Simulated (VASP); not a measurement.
# MgO: relaxation of the cell

MgO, Fm-3m (no. 225), 2 atoms in the cell. R2SCAN; PAW potentials Mg, O (PBE set).

## Input

INCAR.step1:
```
SYSTEM = MgO
PREC = Accurate ; ENCUT = 720
EDIFF = 1E-8 ; ISMEAR = 0
SIGMA = 0.02 ; LREAL = .FALSE.
LASPH = .TRUE. ; ALGO = Normal
NELM = 120 ; LWAVE = .FALSE.
LCHARG = .FALSE. ; METAGGA = R2SCAN
LMIXTAU = .TRUE. ; IBRION = 2
ISIF = 3 ; NSW = 60
EDIFFG = -0.005 ; KPAR = 2
```

INCAR.step2, as INCAR.step1 but for:
```
- IBRION = 2
- EDIFFG = -0.005
+ IBRION = 1
+ EDIFFG = -0.001
```

KPOINTS:
```
k-points
0
Gamma
  12 12 12
```

POSCAR.step1:
```
MgO
1.0
    0.0000000000      2.0970013927      2.0970013927
    2.0970013927      0.0000000000      2.0970013927
    2.0970013927      2.0970013927      0.0000000000
Mg O
1 1
Direct
    0.0000000000      0.0000000000      0.0000000000
    0.5000000000      0.5000000000      0.5000000000
```

Commands (each step's output is kept before the next begins):
```
cat potpaw_PBE.64/Mg/POTCAR potpaw_PBE.64/O/POTCAR > POTCAR
cp INCAR.step1 INCAR
cp POSCAR.step1 POSCAR
mpirun -np 2 vasp_std > vasp.out
cp CONTCAR POSCAR
cp INCAR.step2 INCAR
mpirun -np 2 vasp_std > vasp.out
```

## Result

- Volume (A^3): 18.432
- Pressure left (GPa): 0.00
- Ionic steps: 5
- SCF steps in all: 72

Ionic steps:

| Step | Energy (eV) | Volume (A^3/atom) | Pressure (GPa) | SCF steps |
|---|---|---|---|---|
| 1 | -16.16924 | 9.2214 | -0.10 | 21 |
| 2 | -16.16924 | 9.2135 | 0.04 | 10 |
| 3 | -16.16921 | 9.2135 | 0.04 | 21 |
| 4 | -16.16921 | 9.2169 | -0.02 | 10 |
| 5 | -16.16921 | 9.2158 | 0.00 | 10 |

The volume after each pass is 9.2135, 9.2158 A^3/atom.

VASP 6.6.1 took 321 s on 2 cores (Intel Xeon Platinum 8259CL @ 2.50GHz (Skylake/Cascade Lake)), a shared host.
